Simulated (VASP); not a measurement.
# CsMg3 (Pmm2) in VASP: single point with PBE

Aim: the single point of CsMg3 with PBE.

All numbers are computed with VASP 6.6.1; they aren't measurements. Logs are shortened: lines on timing, memory, paths and dates and some standing lists are left out, and cuts for length are marked.

**1. The cell of the first run**

Symmetry: Pmm2, No. 25, orthorhombic system. Conventional cell: a = 3.833 Å, b = 5.076 Å, c = 8.170 Å, α = 90.00°, β = 90.00°, γ = 90.00°. Within 5.0 Å of Cs (site symmetry mm2) lie 2 Cs at 3.83 Å and 10 Mg at 3.97 to 4.85 Å. Within 4.1 Å of Mg (site symmetry mm2) lie 8 Mg at 3.10 to 3.83 Å. Within 4.1 Å of Mg (site symmetry mm2) lie 6 Mg at 3.10 to 3.83 Å. Mg (site symmetry mm2) has 8 Mg at 3.11 to 3.83 Å and 2 Cs at 3.97 Å within 4.1 Å.

**2. Single point, PBE (strained)**

Input file INCAR:

```
PREC = Accurate ; ENCUT = 520
EDIFF = 1E-7 ; ISMEAR = 0
SIGMA = 0.1 ; LREAL = F
LASPH = T ; NELM = 100
ALGO = Normal ; ISIF = 2
LWAVE = F ; LCHARG = F
GGA = PE ; NBANDS = 16
```

Input file KPOINTS:

```
regular mesh
0
Gamma
  12 10 6
```

Input file POSCAR:

```
CsMg3
1.0
    3.8334726162      0.0000000000      0.0000000000
    0.0000000000      5.0763511233      0.0000000000
    0.0000000000      0.0000000000      8.1704322727
Cs Mg
1 3
Direct
    0.5000000000      0.0000000000      0.1254321583
    0.0000000000      0.0000000000      0.6700566968
    0.0000000000      0.5000000000      0.4527118849
    0.5000000000      0.5000000000      0.7517992599
```

Potentials or basis: VASP PAW PBE potentials, release 64 (Cs_sv, Mg).

Launch:

```sh
$ cat potpaw_PBE.64/Cs_sv/POTCAR potpaw_PBE.64/Mg/POTCAR > POTCAR
$ mpirun -np 1 vasp_std > vasp.out
```

OUTCAR:

```text
PREC = Accurate
   ENCUT = 520
   EDIFF = 1E-7
   ISMEAR = 0
   LREAL = F
   LASPH = T
   NELM = 100
   ISIF = 2
   GGA = PE

 ion  position               nearest neighbor table
   1  0.500  0.000  0.125-
   2  0.000  0.000  0.670-   3 3.10   3 3.10   4 3.25   4 3.25   4 3.25   4 3.25
   3  0.000  0.500  0.453-   2 3.10   2 3.10   4 3.11   4 3.11
   4  0.500  0.500  0.752-   3 3.11   3 3.11   2 3.25   2 3.25   2 3.25   2 3.25

  LATTYP: Found a simple orthorhombic cell.
 ALAT       =     3.8334726162
 B/A-ratio  =     1.3242173954
 C/A-ratio  =     2.1313396731

  Lattice vectors:

 A1 = (   3.8334726162,   0.0000000000,   0.0000000000)
 A2 = (   0.0000000000,   5.0763511233,   0.0000000000)
 A3 = (   0.0000000000,   0.0000000000,   8.1704322727)

Analysis of symmetry for initial positions (statically):
=====================================================================
 Subroutine PRICEL returns:
 Original cell was already a primitive cell.

 Routine SETGRP: Setting up the symmetry group for a
 simple orthorhombic supercell.

 Subroutine GETGRP returns: Found  4 space group operations
 (whereof  4 operations were pure point group operations)
 out of a pool of  8 trial point group operations.

The static configuration has the point symmetry C_2v.

Analysis of symmetry for dynamics (positions and initial velocities):
=====================================================================
 Subroutine PRICEL returns:
 Original cell was already a primitive cell.

 Routine SETGRP: Setting up the symmetry group for a
 simple orthorhombic supercell.

 Subroutine GETGRP returns: Found  4 space group operations
 (whereof  4 operations were pure point group operations)
 out of a pool of  8 trial point group operations.

The dynamic configuration has the point symmetry C_2v.

 Subroutine INISYM returns: Found  4 space group operations
 (whereof  4 operations are pure point group operations),
 and found     1 'primitive' translations

----------------------------------------------------------------------------------------

                                     Primitive cell

  volume of cell :     158.9970

  direct lattice vectors                    reciprocal lattice vectors
     3.833472616  0.000000000  0.000000000     0.260860087  0.000000000  0.000000000
     0.000000000  5.076351123  0.000000000     0.000000000  0.196991890  0.000000000
     0.000000000  0.000000000  8.170432273     0.000000000  0.000000000  0.122392545

  length of vectors
     3.833472616  5.076351123  8.170432273     0.260860087  0.196991890  0.122392545

  position of ions in fractional coordinates (direct lattice)
     0.500000000  0.000000000  0.125432158
     0.000000000  0.000000000  0.670056697
     0.000000000  0.500000000  0.452711885
     0.500000000  0.500000000  0.751799260

  ion indices of the primitive-cell ions
   primitive index   ion index
                 1           1
                 2           2
                 3           3
                 4           4

----------------------------------------------------------------------------------------

 KPOINTS: regular mesh

Automatic generation of k-mesh.
 Grid dimensions read from file:
 generate k-points for:   12   10    6

 Generating k-lattice:

  Cartesian coordinates                     Fractional coordinates (reciprocal lattice)
     0.021738341  0.000000000  0.000000000     0.083333333  0.000000000  0.000000000
     0.000000000  0.019699189  0.000000000     0.000000000  0.100000000  0.000000000
     0.000000000  0.000000000  0.020398758     0.000000000  0.000000000  0.166666667

  Length of vectors
     0.021738341  0.019699189  0.020398758

  Shift w.r.t. Gamma in fractional coordinates (k-lattice)
     0.000000000  0.000000000  0.000000000

 Subroutine IBZKPT returns following result:
 ===========================================

 Found    168 irreducible k-points:

 Following reciprocal coordinates:
            Coordinates               Weight
  0.000000  0.000000  0.000000      1.000000
  0.083333  0.000000  0.000000      2.000000
  0.166667  0.000000  0.000000      2.000000
  0.250000  0.000000  0.000000      2.000000
  0.333333  0.000000  0.000000      2.000000
  0.416667  0.000000  0.000000      2.000000
[... 16 lines left out ...]
  0.083333  0.300000  0.000000      4.000000
  0.166667  0.300000  0.000000      4.000000
 [... further k-points ...]
   k-points           NKPTS =    168   k-points in BZ     NKDIM =    168   number of bands    NBANDS=     16
   number of dos      NEDOS =    301   number of ions     NIONS =      4
   total plane-waves  NPLWV =  76800
   dimension x,y,z NGX =    30 NGY =   40 NGZ =   64
   dimension x,y,z NGXF=    60 NGYF=   80 NGZF=  128
   ions per type =               1   3
   NGX,Y,Z   is equivalent  to a cutoff of  13.01, 13.10, 13.02 a.u.
   NGXF,Y,Z  is equivalent  to a cutoff of  26.02, 26.20, 26.04 a.u.
 SYSTEM =  unknown system
   PREC   = accura    normal or accurate (medium, high low for compatibility)
   ISTART =      0    job   : 0-new  1-cont  2-samecut
   ICHARG =      2    charge: 1-file 2-atom 10-const
   ISPIN  =      1    spin polarized calculation?
   LNONCOLLINEAR =      F non collinear calculations
   LSORBIT =      F    spin-orbit coupling
   LASPH  =      T    aspherical Exc in radial PAW
   ENCUT  =  520.0 eV  38.22 Ry    6.18 a.u.   7.13  9.44 15.19*2*pi/ulx,y,z
   NELM   =    100;   NELMIN=  2; NELMDL= -5     # of ELM steps
   EDIFF  = 0.1E-06   stopping-criterion for ELM
   LREAL  =      F    real-space projection
   EDIFFG = 0.1E-05   stopping-criterion for IOM
   NSW    =      0    number of steps for IOM
   IBRION =     -1    ionic relax: 0-MD 1-quasi-New 2-CG
   NFREE  =      0    steps in history (QN), initial steepest desc. (CG)
   ISIF   =      2    stress and relaxation
   ISYM   =      2    0-nonsym 1-usesym 2-fastsym
   POTIM  = 0.5000    time-step for ionic-motion
   TEBEG  =    0.0;   TEEND  =   0.0 temperature during run
   PSTRESS=    0.0 pullay stress
   NELECT =      15.0000    total number of electrons
   NUPDOWN=      -1.0000    fix difference up-down
   EMIN   =  10.00;   EMAX   =-10.00  energy-range for DOS
   EFERMI =   0.00;   METHOD = LEGACY
   ISMEAR =     0;   SIGMA  =   0.10  broadening in eV -4-tet -1-fermi 0-gaus
   EFERMI_NEDOS =   21; number of points for ismear=-14 and -15
   IALGO  =     38    algorithm
   IMIX   =      4    mixing-type and parameters
     AMIX     =   0.40;   BMIX     =  1.00
     AMIX_MAG =   1.60;   BMIX_MAG =  1.00
  volume/ion in A,a.u.               =      39.75       268.24
  Fermi-wavevector in a.u.,A,eV,Ry     =   0.745262  1.408341  7.556883  0.555415
  Thomas-Fermi vector in A             =   1.840807
   LORBIT       =      0    0 simple, 1 ext, 2 COOP (PROOUT), +10 PAW based schemes
   GGA     = PE    functional components
   LHFCALC =     F    Hartree Fock is set to
   AEXX    =    0.0000 exact exchange contribution
   IVDW    =     0    specifies the selected vdW correction
   LEPSILON=     F    determine dielectric tensor
   LRPA    =     F    only Hartree local field effects (RPA)
 non-spin polarized calculation
 Gauss-broadening in eV      SIGMA  =   0.10
  energy-cutoff  :      520.00
  volume of cell :      159.00
 maximum number of plane-waves:      4311
 NGX is ok and might be reduce to    30
   NGX = 15   NGY = 19   NGZ = 31

 number of electron      15.0000002 magnetization

 Free energy of the ion-electron system (eV)
  ---------------------------------------------------
  ext. energy  EPLUGINS =         0.00000000
  ---------------------------------------------------
  free energy    TOTEN  =        -4.33621736 eV

  energy without entropy =       -4.32518784  energy(sigma->0) =       -4.33070260

 E-fermi :   1.4660     XC(G=0):  -7.3130

 val. band max:        1.4595581819   @ k =   0.4167   0.2000   0.5000
 cond. band min:       1.4823698419   @ k =   0.5000   0.5000   0.1667
 fundamental gap:      0.0228116600
 Fermi energy:         1.4660246503

 k-point     1 :       0.0000    0.0000    0.0000
  band No.  band energies     occupation
      1     -21.7876      2.00000
      2      -8.6258      2.00000
      3      -8.5554      2.00000
      4      -8.0064      2.00000
      5      -3.8812      2.00000
      6      -0.5928      2.00000
[... 8 lines left out ...]
     15       6.6298      0.00000
     16       6.7470      0.00000

 k-point     2 :       0.0833    0.0000    0.0000
  band No.  band energies     occupation
      1     -21.7779      2.00000
      2      -8.6113      2.00000
      3      -8.5431      2.00000
      4      -8.1158      2.00000
      5      -3.8084      2.00000
      6      -0.5395      2.00000
[... 8 lines left out ...]
     15       5.9033      0.00000
     16       6.6134      0.00000

 k-point     3 :       0.1667    0.0000    0.0000
  band No.  band energies     occupation
      1     -21.7513      2.00000
      2      -8.5712      2.00000
      3      -8.5093      2.00000
      4      -8.3981      2.00000
      5      -3.5923      2.00000
      6      -0.3838      2.00000
[... 8 lines left out ...]
     15       5.2951      0.00000
     16       5.8498      0.00000

 k-point     4 :       0.2500    0.0000    0.0000
  band No.  band energies     occupation
      1     -21.7144      2.00000
      2      -8.7517      2.00000
      3      -8.5150      2.00000
      4      -8.4622      2.00000
      5      -3.2374      2.00000
      6      -0.1400      2.00000
[... 8 lines left out ...]
     15       5.1606      0.00000
     16       5.5585      0.00000
[... 324 lines left out ...]
 k-point    22 :       0.0000    0.3000    0.0000
  band No.  band energies     occupation
      1     -21.7835      2.00000
      2      -8.6794      2.00000
      3      -8.6049      2.00000
      4      -8.0006      2.00000
      5      -3.3599      2.00000
      6      -0.9921      2.00000
[... 8 lines left out ...]
     15       6.3888      0.00000
     16       6.9962      0.00000

 k-point    23 :       0.0833    0.3000    0.0000
  band No.  band energies     occupation
      1     -21.7738      2.00000
      2      -8.6655      2.00000
      3      -8.5908      2.00000
      4      -8.1087      2.00000
      5      -3.2891      2.00000
      6      -0.9247      2.00000
[... 8 lines left out ...]
     15       6.3118      0.00000
     16       6.4558      0.00000

 k-point    24 :       0.1667    0.3000    0.0000
  band No.  band energies     occupation
      1     -21.7473      2.00000
      2      -8.6270      2.00000
      3      -8.5519      2.00000
      4      -8.3878      2.00000
      5      -3.0783      2.00000
      6      -0.7241      2.00000
[... 8 lines left out ...]
     15       5.9456      0.00000
     16       6.0612      0.00000

 [... further k-points ...]
[... 5 lines left out ...]
  --------------------------------------------------------------------------------------
  -------------------------------------------------------------------------------------
  Total       -1.1275327     -0.0215889      0.0967324      0.0000000      0.0000000      0.0000000
  in kB      -11.3618920     -0.2175470      0.9747504      0.0000000      0.0000000      0.0000000
  external PRESSURE =      -3.5348962 kB  Pullay stress =       0.0000000 kB

 VOLUME and BASIS-vectors are now :
 -----------------------------------------------------------------------------
  energy-cutoff  :      520.00
  volume of cell :      159.00
      direct lattice vectors                 reciprocal lattice vectors
     3.833472616  0.000000000  0.000000000     0.260860087  0.000000000  0.000000000
     0.000000000  5.076351123  0.000000000     0.000000000  0.196991890  0.000000000
     0.000000000  0.000000000  8.170432273     0.000000000  0.000000000  0.122392545

 POSITION                                       TOTAL-FORCE (eV/Angst)
 -----------------------------------------------------------------------------------
      1.91674      0.00000      1.02483         0.000000      0.000000      0.176571
      0.00000      0.00000      5.47465         0.000000      0.000000     -0.034242
      0.00000      2.53818      3.69885         0.000000      0.000000     -0.027447
      1.91674      2.53818      6.14252         0.000000      0.000000     -0.114882
 -----------------------------------------------------------------------------------
    total drift:                                0.000000     -0.000000     -0.000591

  FREE ENERGIE OF THE ION-ELECTRON SYSTEM (eV)
  ---------------------------------------------------
  free  energy   TOTEN  =        -4.3362173564 eV

  energy  without entropy=       -4.3251878448  energy(sigma->0) =       -4.33070260
```

Wall time 5.3 min (1 thread of Intel Xeon Platinum 8488C (Sapphire Rapids), shared host); peak memory 0.56 GiB.

What came out:

| Quantity | Value |
| --- | --- |
| Free energy | -4.3362 eV |
| Pressure | -0.4 GPa |
| Largest force | 0.177 eV/Å |

Forces in eV/Å, atoms in the order of the input:
```
Cs   0.000  0.000  0.177
Mg   0.000  0.000 -0.034
Mg   0.000  0.000 -0.027
Mg   0.000  0.000 -0.115
```

Stress tensor (GPa, compression positive):
```
-1.14  0.00  0.00
 0.00 -0.02  0.00
 0.00  0.00  0.10
```

Levels at points of the mesh, in eV from the Fermi level:
```
           k point  band 5  band 6  band 7  band 8  band 9  band 10  band 11  band 12
(0.00, 0.00, 0.00)   -5.35   -2.06   -1.06    0.03    0.67     1.91     1.95     2.99
(0.50, 0.00, 0.00)   -3.05   -2.57   -0.76    0.62    1.32     1.62     1.74     2.68
(0.00, 0.50, 0.00)   -4.17   -3.51   -1.76    0.04    0.47     1.19     3.09     4.09
(0.50, 0.50, 0.00)   -2.08   -1.43   -1.23   -0.81    0.27     0.41     0.53     1.23
(0.00, 0.00, 0.50)   -5.17   -2.90   -0.11    0.45    0.81     1.37     1.69     2.89
(0.50, 0.00, 0.50)   -3.13   -2.40   -0.33   -0.28    1.21     1.91     2.32     2.42
(0.00, 0.50, 0.50)   -4.24   -3.31   -1.54   -0.87    0.49     1.86     2.99     3.82
(0.50, 0.50, 0.50)   -1.97   -1.53   -1.43   -0.61   -0.44     1.00     1.52     2.07
```

Caveat: the cell differs from its parent crystal (strained); spin-orbit coupling is left out, which moves the levels of the heavy elements.
